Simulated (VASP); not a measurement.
# GaP (P1) in VASP: single point with PBEsol+D3(BJ)

Aim: the single point of GaP with PBEsol+D3(BJ).

All numbers are computed with VASP 6.6.1; they aren't measurements. Logs are shortened: lines on timing, memory, paths and dates and some standing lists are left out, and cuts for length are marked.

**1. The cell of the first run**

The typed cell holds 2 atoms: a = 3.854 Å, b = 3.854 Å, c = 3.854 Å, α = 60.00°, β = 60.00°, γ = 60.00°.

**2. Single point, PBEsol+D3(BJ) (atoms moved at random)**

INCAR

```
SYSTEM = GaP
  ALGO = Normal
  EDIFF = 1E-7
  ENCUT = 520
  GGA = PS
  ISIF = 2
  ISMEAR = 0
  IVDW = 12
  LASPH = .TRUE.
  LCHARG = .FALSE.
  LREAL = .FALSE.
  LWAVE = .FALSE.
  NBANDS = 16
  NELM = 80
  PREC = Accurate
  SIGMA = 0.01
```

KPOINTS

```
k-points
0
G
  7 7 7
  0 0 0
```

POSCAR

```
GaP
1.0
    0.0000000000      2.7252500000      2.7252500000
    2.7252500000      0.0000000000      2.7252500000
    2.7252500000      2.7252500000      0.0000000000
Ga P
1 1
Direct
   -0.0229220000      0.0048340000      0.0299410000
    0.7070050000      0.8206250000      0.7269920000
```

Potentials or basis: VASP PAW PBE potentials, release 64 (Ga_d, P).

The run is started by

```bash
> cat potpaw_PBE.64/Ga_d/POTCAR potpaw_PBE.64/P/POTCAR > POTCAR
> mpirun -np 1 vasp_std > vasp.out
```

OUTCAR:

```text
SYSTEM = GaP
   EDIFF = 1E-7
   ENCUT = 520
   GGA = PS
   ISIF = 2
   ISMEAR = 0
   IVDW = 12
   LASPH = .TRUE.
   LREAL = .FALSE.
   NELM = 80
   PREC = Accurate
 IVDW          = 12

 ion  position               nearest neighbor table
   1  0.977  0.005  0.030-   2 2.20   2 2.31   2 2.39   2 2.57
   2  0.707  0.821  0.727-   1 2.20   1 2.31   1 2.39   1 2.57

  LATTYP: Found a face centered cubic cell.
 ALAT       =     5.4505000000

  Lattice vectors:

 A1 = (   0.0000000000,   2.7252500000,   2.7252500000)
 A2 = (   2.7252500000,   0.0000000000,   2.7252500000)
 A3 = (   2.7252500000,   2.7252500000,   0.0000000000)

Analysis of symmetry for initial positions (statically):
[... 5 lines left out ...]
 face centered cubic supercell.

 Subroutine GETGRP returns: Found  1 space group operations
 (whereof  1 operations were pure point group operations)
 out of a pool of 48 trial point group operations.

The static configuration has the point symmetry C_1 .

Analysis of symmetry for dynamics (positions and initial velocities):
[... 5 lines left out ...]
 face centered cubic supercell.

 Subroutine GETGRP returns: Found  1 space group operations
 (whereof  1 operations were pure point group operations)
 out of a pool of 48 trial point group operations.

The dynamic configuration has the point symmetry C_1 .

 Subroutine INISYM returns: Found  1 space group operations
 (whereof  1 operations are pure point group operations),
 and found     1 'primitive' translations

----------------------------------------------------------------------------------------

                                     Primitive cell

  volume of cell :      40.4808

  direct lattice vectors                    reciprocal lattice vectors
     0.000000000  2.725250000  2.725250000    -0.183469406  0.183469406  0.183469406
     2.725250000  0.000000000  2.725250000     0.183469406 -0.183469406  0.183469406
     2.725250000  2.725250000  0.000000000     0.183469406  0.183469406 -0.183469406

  length of vectors
     3.854085511  3.854085511  3.854085511     0.317778334  0.317778334  0.317778334

  position of ions in fractional coordinates (direct lattice)
     0.977078000  0.004834000  0.029941000
     0.707005000  0.820625000  0.726992000

  ion indices of the primitive-cell ions
   primitive index   ion index
[... 67 lines left out ...]
   ICHARG =      2    charge: 1-file 2-atom 10-const
   ISPIN  =      1    spin polarized calculation?
   LNONCOLLINEAR =      F non collinear calculations
   LSORBIT =      F    spin-orbit coupling
   LASPH  =      T    aspherical Exc in radial PAW
   ENCUT  =  520.0 eV  38.22 Ry    6.18 a.u.   7.17  7.17  7.17*2*pi/ulx,y,z
   NELM   =     80;   NELMIN=  2; NELMDL= -5     # of ELM steps
   EDIFF  = 0.1E-06   stopping-criterion for ELM
   LREAL  =      F    real-space projection
   EDIFFG = 0.1E-05   stopping-criterion for IOM
   NSW    =      0    number of steps for IOM
   IBRION =     -1    ionic relax: 0-MD 1-quasi-New 2-CG
   NFREE  =      0    steps in history (QN), initial steepest desc. (CG)
   ISIF   =      2    stress and relaxation
   ISYM   =      2    0-nonsym 1-usesym 2-fastsym
   POTIM  = 0.5000    time-step for ionic-motion
   TEBEG  =    0.0;   TEEND  =   0.0 temperature during run
   PSTRESS=    0.0 pullay stress
   NELECT =      18.0000    total number of electrons
   NUPDOWN=      -1.0000    fix difference up-down
   EMIN   =  10.00;   EMAX   =-10.00  energy-range for DOS
   EFERMI =   0.00;   METHOD = LEGACY
   ISMEAR =     0;   SIGMA  =   0.01  broadening in eV -4-tet -1-fermi 0-gaus
   EFERMI_NEDOS =   21; number of points for ismear=-14 and -15
   IALGO  =     38    algorithm
   IMIX   =      4    mixing-type and parameters
     AMIX     =   0.40;   BMIX     =  1.00
     AMIX_MAG =   1.60;   BMIX_MAG =  1.00
  volume/ion in A,a.u.               =      20.24       136.59
  Fermi-wavevector in a.u.,A,eV,Ry     =   1.249538  2.361284 21.243377  1.561344
  Thomas-Fermi vector in A             =   2.383574
   LORBIT       =      0    0 simple, 1 ext, 2 COOP (PROOUT), +10 PAW based schemes
   GGA     = PS    functional components
   LHFCALC =     F    Hartree Fock is set to
   AEXX    =    0.0000 exact exchange contribution
   IVDW    =    12    specifies the selected vdW correction
   LEPSILON=     F    determine dielectric tensor
   LRPA    =     F    only Hartree local field effects (RPA)
 non-spin polarized calculation
 Gauss-broadening in eV      SIGMA  =   0.01
  energy-cutoff  :      520.00
  volume of cell :       40.48
 maximum number of plane-waves:      1102
 NGX is ok and might be reduce to    30
   NGX = 15   NGY = 15   NGZ = 15

 number of electron      18.0000001 magnetization

 Free energy of the ion-electron system (eV)
  ---------------------------------------------------
  ext. energy  EPLUGINS =         0.00000000
  ---------------------------------------------------
  free energy    TOTEN  =        -9.66431975 eV

  energy without entropy =       -9.66431975  energy(sigma->0) =       -9.66431975

 E-fermi :   5.2248     XC(G=0): -10.0229

 val. band max:        5.1350544629   @ k =   0.0000   0.0000   0.0000
 cond. band min:       5.7047919822   @ k =   0.4286   0.0000   0.4286
 fundamental gap:      0.5697375192
 Fermi energy:         5.2248301488

 k-point     1 :       0.0000    0.0000    0.0000
  band No.  band energies     occupation
      1     -10.1495      2.00000
      2     -10.0899      2.00000
      3     -10.0624      2.00000
      4      -9.9812      2.00000
      5      -9.9797      2.00000
      6      -7.9478      2.00000
[... 433 lines left out ...]
      3     -10.0464      2.00000
      4      -9.9895      2.00000
      5      -9.9717      2.00000
      6      -7.0512      2.00000
[... 8 lines left out ...]
     15      15.0442      0.00000
     16      15.8372      0.00000

 [... further k-points ...]

------------------------ aborting loop because EDIFF is reached ----------------------------------------

 Edisp (eV)   -0.56252

 E8    (eV) :    -0.3632

  FORCE on cell =-STRESS in cart. coord.  units (eV):
  Direction    XX          YY          ZZ          XY          YZ          ZX
  --------------------------------------------------------------------------------------
  -------------------------------------------------------------------------------------
  Total      -0.06263    -0.49973    -0.24481     0.82121    -0.26645    -1.40537
  in kB      -2.47871   -19.77870    -9.68931    32.50244   -10.54582   -55.62273
  external pressure =      -10.65 kB  Pullay stress =        0.00 kB

 VOLUME and BASIS-vectors are now :
 -----------------------------------------------------------------------------
  energy-cutoff  :      520.00
  volume of cell :       40.48
      direct lattice vectors                 reciprocal lattice vectors
     0.000000000  2.725250000  2.725250000    -0.183469406  0.183469406  0.183469406
     2.725250000  0.000000000  2.725250000     0.183469406 -0.183469406  0.183469406
     2.725250000  2.725250000  0.000000000     0.183469406  0.183469406 -0.183469406

 POSITION                                       TOTAL-FORCE (eV/Angst)
 -----------------------------------------------------------------------------------
      0.09477      2.74438      2.67596        -0.377516     -1.810385      1.080241
      4.21764      3.90800      4.16317         0.377516      1.810385     -1.080241
 -----------------------------------------------------------------------------------
    total drift:                                0.000011     -0.000506      0.000065

  FREE ENERGIE OF THE ION-ELECTRON SYSTEM (eV)
  ---------------------------------------------------
  free  energy   TOTEN  =       -10.2268409079 eV

  energy  without entropy=      -10.2268409079  energy(sigma->0) =      -10.22684091
```

It took 2.4 min on 1 thread of Intel Xeon Platinum 8259CL at 2.50GHz (Skylake/Cascade Lake), shared host; peak memory 0.25 GiB.

Results:

```
Free energy                : -10.2268 eV
Pressure                   : -1.1 GPa
Largest force              : 2.142 eV/Å
Band gap on the k mesh     : 0.57 eV, indirect (least direct gap 1.18 eV)
Dispersion energy per atom : -0.281 eV
```

Forces in eV/Å, atoms in the order of the input:
```
Ga  -0.378 -1.810  1.080
P    0.378  1.810 -1.080
```

Stress tensor (GPa, compression positive):
```
-0.25  3.25 -5.56
 3.25 -1.98 -1.05
-5.56 -1.05 -0.97
```

Levels at points of the mesh, in eV from the valence-band top:
| k point | band 7 | band 8 | band 9 | band 10 | band 11 | band 12 |
| --- | --- | --- | --- | --- | --- | --- |
| (0.00, 0.00, 0.00) | -1.29 | -0.59 | 0.00 | 1.18 | 3.11 | 3.19 |

Caveat: the cell differs from its parent crystal (atoms moved at random); three body term missing; the PAW data sets were made with another functional, which shifts forces and pressure a little. A k mesh can miss the band edges.
